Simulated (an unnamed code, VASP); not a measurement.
# Fe (bcc) in two plane-wave programs

One calculation is typed for both programs; each brings its own data sets. How far apart do they land? The cell is taken from a series of runs on this material, whose earlier steps may have relaxed, scaled, displaced or heated it; both programs get it as it stands.

Main program and level: unnamed code; plane waves, with VASP 6.6.1 beside it; PBE0.

## 1. Starting point

It takes space group Im-3m (No. 229, cubic). Conventional cell: a = 2.788 Å, b = 2.788 Å, c = 2.788 Å, α = 90.00°, β = 90.00°, γ = 90.00°. Nearest to Fe lie 8 Fe at 2.41 Å.

Structure file:

```cif
data_structure
_symmetry_space_group_name_H-M 'P 1'
_symmetry_Int_Tables_number 1
_cell_length_a 2.4141
_cell_length_b 2.4141
_cell_length_c 2.4141
_cell_angle_alpha 109.471
_cell_angle_beta 109.471
_cell_angle_gamma 109.471
_cell_volume 10.83
loop_
_atom_site_label
_atom_site_type_symbol
_atom_site_fract_x
_atom_site_fract_y
_atom_site_fract_z
_atom_site_occupancy
Fe1 Fe 0.00000 0.00000 0.00000 1
```

## 2. The unnamed code: single point, PBE0

The unnamed code runs on its PAW soft_1 files.

With cell and atoms fixed, the geometry can't cause a difference; cores, projectors, grids and the points listed under the comparison can.

File input.yaml:

```yaml
crystal:
  lattice:
    - [-1.3937966523, 1.3937966523, 1.3937966523]
    - [1.3937966523, -1.3937966523, 1.3937966523]
    - [1.3937966523, 1.3937966523, -1.3937966523]
  atoms:
    - { symbol: Fe, position: [0.0, 0.0, 0.0], spin: 2.5 }
magnetization:
  spin_polarized: true
basis:
  ecutwfc: 420
  xc_grid: 2
hamiltonian:
  xc: pbe0
  pseudopotentials: { kind: paw, paw: { folder: soft_1 } }
kpoints:
  mp_grid: { grid: [11, 11, 11] }
scf:
  occupations: { method: fermi_dirac, width: 0.05 }
  max_iter: 150
output:
  forces: true
  stress: true
checkpoint:
  write: "../Fe.pbe0.run"
  compress: false
  write_wavefunctions: false
  write_every: 100000
```

The run is started by

```sh
$ dft run input.yaml --threads 8 --pin off --max-ram 13189MiB --backend cpu --events-out ev --progress --plain --runs-dir out
```

Numbers of over 12 decimals in the logs are rounded to 6 here.

The program printed:

```text
Warning: output.stress: scf.convergence.dr2_threshold = 1e-7 eV (the SCF's general default) is looser than the 1e-10 eV advised for a printed stress (1e-10 eV for each atom of the cell: 1). What an SCF threshold leaves in a stress goes as its square root, and in the free energy as the threshold itself, and one threshold admits the most on a small cell: [figures from the program's tests cut] Set scf.convergence.dr2_threshold to 1e-10 eV or tighter. The threshold is an SCF's pass mark: one that does not reach it within its budget of iterations ends unconverged, or closes short of it on a stop that the run arms, and scf.convergence.dr2_threshold's page says what that costs each kind of run
Warning: output.stress: scf.exx.energy_threshold = 1e-6 eV is looser than the 1e-8 eV advised for a stress under a hybrid functional (1e-8 eV for each atom of the cell: 1). Every SCF of the exchange loop can meet its threshold on dr2 while the loop round them stops early: no threshold on dr2 bounds what that leaves in the stress. Set scf.exx.energy_threshold to 1e-8 eV or tighter. The threshold is the loop's pass mark: a loop that does not reach it within its budget of cycles ends unconverged, and scf.exx.energy_threshold's page has the law
Engine: dft, aarch64-unknown-linux-gnu
Pseudopotentials: kind: paw
Pseudopotential: Fe, paw, valence charge 16, recommended cutoff 420 eV (normal), soft_1/Fe.paw
Functional definition: PBE0
  parameter a = 0.25
  parameter kappa = 0.804
  parameter beta = 0.066725
  exchange = (1 - a)*pbe_x(kappa = kappa, mu = beta*pi^2/3) + a*exact_x
  correlation = pbe_c(beta = beta)
Crystal: 1 atoms, lattice volume = 10.831 Å³
Basis set: ecut = 420 eV, 201 PW (Γ), exchange–correlation on 36×36×36 points (8 copies of the dense FFT grid, shifted against one another)
Bands: 14, of which v1, the nominal top of the filled ones, is band 8 counted from 1 (7 counted from 0)
Symmetry: 48 space group operations
Space group: Im-3m (ITA 229), of the structure as read, at distance tolerance 2.2e-5 Å
Magnetic group: BNS 229.140 (UNI 1642), of the structure as read, at distance tolerance 2.2e-5 Å
k-points: 56 of 1331
Non-local potential: Fe, projectors of the file, l = 0: 3, l = 1: 2, l = 2: 3, l = 3: 1
PAW form: soft (Blöchl's): semilocal exchange-correlation on the pseudo side does not see the compensation charge
PAW frozen core: Fe, regenerated for the run's functional, and the local potential with it (the file was generated under x = pbe(κ = 0.804, μ = 0.219515), c = pbe(β = 0.066725))
PAW one-centre angular grid: Fe, 590 points (default); XC on 64 Gauss nodes
Initial density: superposition of atomic densities (chi_scale 0.1, normalization cell)
Starting moments: Σ|m| = 2.5 μB on 1 of 1 site
Initial wavefunctions: pseudopotential atomic-orbital guess
Functional: x = pbe(κ = 0.804, μ = 0.219515), c = pbe(β = 0.066725), warm-up for x = 0.75 pbe(κ = 0.804, μ = 0.219515) + 0.25 exact, c = pbe(β = 0.066725)
iter 1 solved again at ethr=2.30e-3 eV; its pass at ethr=1.00e-1 eV (dr2=3.68e-1 eV) is discarded
SCF iter   1: F=—  HF=-4480.380480 eV  |F-HF|=—  |Δ(HF+E_count)|=         —  Δρ=4.99e-2 (↑4.99e-2 ↓3.74e-2)  dr2=3.60e-1  dr2_m=7.03e-2  M=2.196 μB ∫|m|=2.207 μB  β_m=0.30  ethr=2.30e-3  ⟨swp⟩=2.6  Hψ=7969  notcnv=0
preconditioner: auto → none  [metal: Δε(μ)=0.057 eV  Ē_g=15.361 eV  σ=0.050 eV  W_gap=0.26  n_scr=0 (ndim 8)  ℏωp=31.9 eV  f_vac=0.000  D(μ)=0.75/eV (n_scr^D=12)]
iter 2 solved again at ethr=1.89e-5 eV; its pass at ethr=2.25e-3 eV (dr2=3.02e-3 eV) is discarded
SCF iter   2: F=—  HF=-4480.379905 eV  |F-HF|=—  |Δ(HF+E_count)|=   5.75e-4  Δρ=2.08e-2 (↑1.26e-2 ↓2.08e-2)  dr2=3.16e-3  dr2_m=2.58e-2  M=2.232 μB ∫|m|=2.253 μB  β_m=0.30  ethr=1.89e-5  ⟨swp⟩=3.8  Hψ=7476  notcnv=0  defer=6
SCF iter   3: F=—  HF=-4480.413929 eV  |F-HF|=—  |Δ(HF+E_count)|=   3.40e-2  Δρ=1.63e-2 (↑1.03e-2 ↓1.63e-2)  dr2=5.24e-3  dr2_m=1.58e-2  M=2.220 μB ∫|m|=2.254 μB  β_m=0.30  ethr=1.89e-5  ⟨swp⟩=3.1  Hψ=3969  notcnv=0  defer=1
SCF iter   4: F=—  HF=-4480.433860 eV  |F-HF|=—  |Δ(HF+E_count)|=   1.99e-2  Δρ=1.11e-2 (↑1.11e-2 ↓9.57e-3)  dr2=1.67e-3  dr2_m=1.01e-2  M=2.221 μB ∫|m|=2.265 μB  β_m=1.00  ethr=1.89e-5  ⟨swp⟩=3.6  Hψ=3897  notcnv=0
SCF iter   5: F=—  HF=-4480.457610 eV  |F-HF|=—  |Δ(HF+E_count)|=   2.38e-2  Δρ=3.74e-3 (↑3.74e-3 ↓2.87e-3)  dr2=2.06e-4  dr2_m=1.02e-3  M=2.200 μB ∫|m|=2.281 μB  β_m=1.00  ethr=1.04e-5  ⟨swp⟩=3.5  Hψ=4674  notcnv=0
[...]
SCF 4 converged in 7 iterations: F = -4479.062015 eV  dr2 = 1.28e-12
  Residual-converged pass: ⟨swp⟩=2.1  Hψ=2104  notcnv=0  max |occ|·‖R‖ = 2.4e-6 eV (tolerance 2.4e-6 eV)  dr2=1.06e-12  dr2_m=2.50e-10  dr2_onsite=2.00e-10  max |Δocc| = 5.3e-13
hybrid outer 3: dexx = +1.079e-2 eV, tail = 2.39e-2 eV, magnetization grown 1.0210 times (not accepted), Δε = 7.91e-1 eV (about 9.43e-1 eV left of the loop's levels), ΔF = 1.07e-31 eV/Å (tail 1.10e-30)
Frozen-core exchange: fock
SCF iter   1: F=—  HF=-4479.078403 eV  |F-HF|=—  |Δ(HF+E_count)|=         —  Δρ=3.20e-3 (↑2.62e-3 ↓3.20e-3)  dr2=4.17e-4  dr2_m=8.25e-4  M=2.609 μB ∫|m|=3.072 μB  β_m=0.30  ethr=7.48e-4  ⟨swp⟩=2.0  Hψ=3136  notcnv=0
[...]
preconditioner: auto → none  [insulator: Δε(μ)=0.456 eV  Ē_g=19.048 eV  σ=0.050 eV  W_gap=0.90  n_scr=0 (ndim 8)  ℏωp=31.9 eV  f_vac=0.000  D(μ)=0.07/eV (n_scr^D=0)]
[...]
SCF 6 stopped early in 3 iterations: F = -4479.081790 eV  dr2 = 1.04e-5
hybrid outer 5: dexx = +2.553e-4 eV, tail = 2.61e-4 eV, Δε = 2.37e-1 eV (about 1.07e-1 eV left of the loop's levels)
Frozen-core exchange: fock
[...]
preconditioner: auto → none  [insulator: Δε(μ)=0.435 eV  Ē_g=19.052 eV  σ=0.050 eV  W_gap=0.88  n_scr=0 (ndim 8)  ℏωp=31.9 eV  f_vac=0.000  D(μ)=0.07/eV (n_scr^D=0)]
[...]
SCF iter   3: F=—  HF=-4479.081827 eV  |F-HF|=—  |Δ(HF+E_count)|=   3.35e-4  Δρ=7.02e-5 (↑5.45e-5 ↓7.02e-5)  dr2=9.39e-7  dr2_m=3.33e-7  M=2.609 μB ∫|m|=3.093 μB  β_m=0.54  ethr=7.61e-11  ⟨swp⟩=4.4  Hψ=5129  notcnv=0
SCF iter   4: F=—  HF=-4479.081827 eV  |F-HF|=—  |Δ(HF+E_count)|=   1.76e-7  Δρ=7.53e-6 (↑4.91e-6 ↓7.53e-6)  dr2=9.57e-7  dr2_m=2.77e-9  M=2.609 μB ∫|m|=3.093 μB  β_m=0.58  ethr=7.61e-11  ⟨swp⟩=3.7  Hψ=3519  notcnv=0
SCF iter   5: F=—  HF=-4479.081830 eV  |F-HF|=—  |Δ(HF+E_count)|=   2.97e-6  Δρ=3.32e-5 (↑2.48e-5 ↓3.32e-5)  dr2=2.83e-7  dr2_m=6.59e-8  M=2.609 μB ∫|m|=3.093 μB  β_m=0.58  ethr=9.83e-12  ⟨swp⟩=4.1  Hψ=4487  notcnv=0
SCF iter   6: F=—  HF=-4479.081830 eV  |F-HF|=—  |Δ(HF+E_count)|=   3.56e-8  Δρ=2.90e-6 (↑2.85e-6 ↓2.90e-6)  dr2=2.78e-7  dr2_m=7.17e-10  M=2.609 μB ∫|m|=3.093 μB  β_m=0.79  ethr=9.83e-12  ⟨swp⟩=4.0  Hψ=3727  notcnv=0
Mixer restart at iter 6: flushing history
SCF iter   7: F=—  HF=-4479.081831 eV  |F-HF|=—  |Δ(HF+E_count)|=   7.67e-7  Δρ=1.54e-5 (↑7.60e-6 ↓1.54e-5)  dr2=1.03e-7  dr2_m=1.05e-8  M=2.609 μB ∫|m|=3.093 μB  β_m=0.79  ethr=1.00e-12  ⟨swp⟩=4.5  Hψ=4139  notcnv=0
SCF iter   8: F=—  HF=-4479.081831 eV  |F-HF|=—  |Δ(HF+E_count)|=   2.49e-7  Δρ=9.52e-6 (↑4.52e-6 ↓9.52e-6)  dr2=5.56e-8  dr2_m=4.07e-9  M=2.609 μB ∫|m|=3.093 μB  β_m=0.90  ethr=1.00e-12  ⟨swp⟩=4.1  Hψ=3905  notcnv=0
SCF iter   9: F=-4479.081832 eV  HF=-4479.081832 eV  |F-HF|=1.82e-10  |Δ(HF+E_count)|=   2.25e-7  Δρ=2.49e-6 (↑2.51e-7 ↓2.49e-6)  dr2=6.06e-9  dr2_m=1.40e-10  M=2.609 μB ∫|m|=3.093 μB  ethr=1.00e-12  ⟨swp⟩=4.8  Hψ=4363  notcnv=0
SCF 7 converged in 9 iterations: F = -4479.081832 eV  dr2 = 6.06e-9
  Residual-converged pass: ⟨swp⟩=1.5  Hψ=1656  notcnv=0  max |occ|·‖R‖ = 2.4e-6 eV (tolerance 2.4e-6 eV)  dr2=6.06e-9  dr2_m=1.40e-10  dr2_onsite=2.84e-10  max |Δocc| = 1.2e-13
hybrid outer 6: dexx = +2.363e-5 eV, tail = 1.01e-6 eV, magnetization grown 1.0042 times (not accepted), Δε = 4.41e-2 eV (about 1.12e-2 eV left of the loop's levels)
Frozen-core exchange: fock
SCF iter   1: F=—  HF=-4479.081831 eV  |F-HF|=—  |Δ(HF+E_count)|=         —  Δρ=5.24e-6 (↑1.10e-6 ↓5.24e-6)  dr2=3.21e-9  dr2_m=8.22e-10  M=2.609 μB ∫|m|=3.093 μB  β_m=0.30  ethr=1.33e-9  ⟨swp⟩=3.0  Hψ=3520  notcnv=0
preconditioner: auto → none  [insulator: Δε(μ)=0.410 eV  Ē_g=19.054 eV  σ=0.050 eV  W_gap=0.83  n_scr=0 (ndim 8)  ℏωp=31.9 eV  f_vac=0.000  D(μ)=0.07/eV (n_scr^D=0)]
SCF iter   2: F=-4479.081831 eV  HF=-4479.081831 eV  |F-HF|=6.15e-10  |Δ(HF+E_count)|=   7.16e-9  Δρ=4.39e-6 (↑1.85e-6 ↓4.39e-6)  dr2=1.43e-9  dr2_m=7.08e-10  M=2.609 μB ∫|m|=3.093 μB  ethr=5.45e-12  ⟨swp⟩=3.9  Hψ=3503  notcnv=0
SCF 8 converged in 2 iterations: F = -4479.081831 eV  dr2 = 1.43e-9
  Residual-converged pass: ⟨swp⟩=2.1  Hψ=2089  notcnv=0  max |occ|·‖R‖ = 2.4e-6 eV (tolerance 2.4e-6 eV)  dr2=1.43e-9  dr2_m=7.07e-10  dr2_onsite=1.00e-9  max |Δocc| = 3.4e-13
hybrid outer 7: dexx = +1.007e-8 eV, tail = 6.29e-9 eV, Δε = 6.71e-4 eV (about 3.91e-4 eV left of the loop's levels), ΔF = 1.95e-29 eV/Å (tail 7.66e-30)
this state was not tested for a lower state beside it, because the functional holds exact exchange (a hybrid, or Hartree-Fock), whose exchange loop this test does not read (fock_operator); the stability check (scf.self_checks: high) cannot read this state: a pseudopotential is PAW: the check reads norm-conserving sets alone
hybrid SCF converged: 7 outer / 39 inner (+15 warm-up), last move |dexx| = 1.01e-8 eV, tail = 6.29e-9 eV
Magnetization: 2.6086 μB (9.3043 up, 6.6957 down)
Absolute magnetization: 3.0977 μB (∫|ρ↑−ρ↓|, with the PAW one-centre terms)
Spin contamination: 0.2018 ħ² per cell (⟨S²⟩ above its minimum at these occupations)
Per-site moments (μB) at R_I (Å): [(2.838085, 0.995827)]
Free energy (F): -4479.081831 eV
Frozen-core exchange: fock
Harris-Foulkes:  -4479.081831 eV  (|F-HF|=6.15e-10)
Internal energy: -4479.081118 eV  (E = F + TS)
E sigma→0 (E₀):  -4479.081475 eV
Entropy (-TS):   -0.000714 eV (-0.714 meV/atom)
Fermi energy:    19.425567 eV
--- Per-component energies (eV) ---
  E_band       = -250.600836
  E_kinetic    = 332.525307
  E_local      = -2057.517836  (includes V_loc(G=0)·N_el)
  E_nonlocal   = 292.741821
  E_hartree    = 854.893490
  E_xc         = -85.851585
  E_vxc        = -110.165009  (∫ρ·V_xc dr)
  E_exx        = -81.254105  (= α·E_x^exact, valence–valence)
  E_paw        = -1328.151037  (= ΣΔE_a)
  E_vpaw       = -255.462776  (= ΣTr[D̂ρ^β])
  E_aug_tail   = -0.001013  (compensation charges beyond the density's cutoff)
  E_ewald      = -2406.258452
  E_core_change = -0.207707  (= ΣΔE_core)
  E_smearing   = -0.000714  (= −TS)
  E_closure    = 0.000000  (closes the sum)
  Σ components = -4479.081831   (vs F -4479.081831, Δ=0.00e0)
--- Forces (eV/Å), atoms counted from 1 ---
  atom   1  Fe     0.00000000    -0.00000000     0.00000000
  max |Σ_I F_I| component: 1.95e-29 eV/Å
--- Stress (GPa, compression-positive) ---
       21.719106       0.000000      -0.000000
       -0.000000      21.719106      -0.000000
        0.000000       0.000000      21.719106
  P = ⅓ Tr σ = 21.7191 GPa (217.191 kbar)
--- Band table (eV; the first three rows and the last of 112) ---
  k-point 0 ↑: bands = [... 4 lower, 9.3275, 14.2897, 14.2897, 14.2897, 15.6767, 15.6767, 45.9247, 45.9247]
  k-point 1 ↑: bands = [... 4 lower, 9.7282, 14.1908, 14.2914, 14.5013, 15.5871, 15.6913, 44.1839, 45.5109]
  k-point 2 ↑: bands = [... 4 lower, 10.8039, 13.9312, 14.3152, 15.1046, 15.4706, 15.7347, 40.4520, 43.9804]
  k-point 55 ↓: bands = [... 4 lower, 15.6729, 15.7444, 23.9891, 23.9891, 24.2293, 30.1042, 31.4379, 31.4379]
  guard bands above this table: 2 of the run's 14 bands. The solve was not asked for them (output.publish_guard_bands: true or output.eigenvalues: true publishes all)
```

Wall time 74 s (8 threads of Arm Neoverse N1, shared host); peak memory 1.4 GiB.

The run ends at a pressure of 21.72 GPa.

[end of part 1 of 2]

[Lines on the potential files, build, host, timing and source positions are cut from VASP's logs without a mark.]

[Logs are printed without paths, hosts, clocks, repeated set-up lines and the standing remarks that a program may print on its own settings, such as how far it seeks lower states.]

[Hosts, paths, dates, database ids (printed as entryN), source tags and the programs' standing remarks are cut or masked in the printed files.]

[VASP runs that did not converge can be left out without a line of their own.]
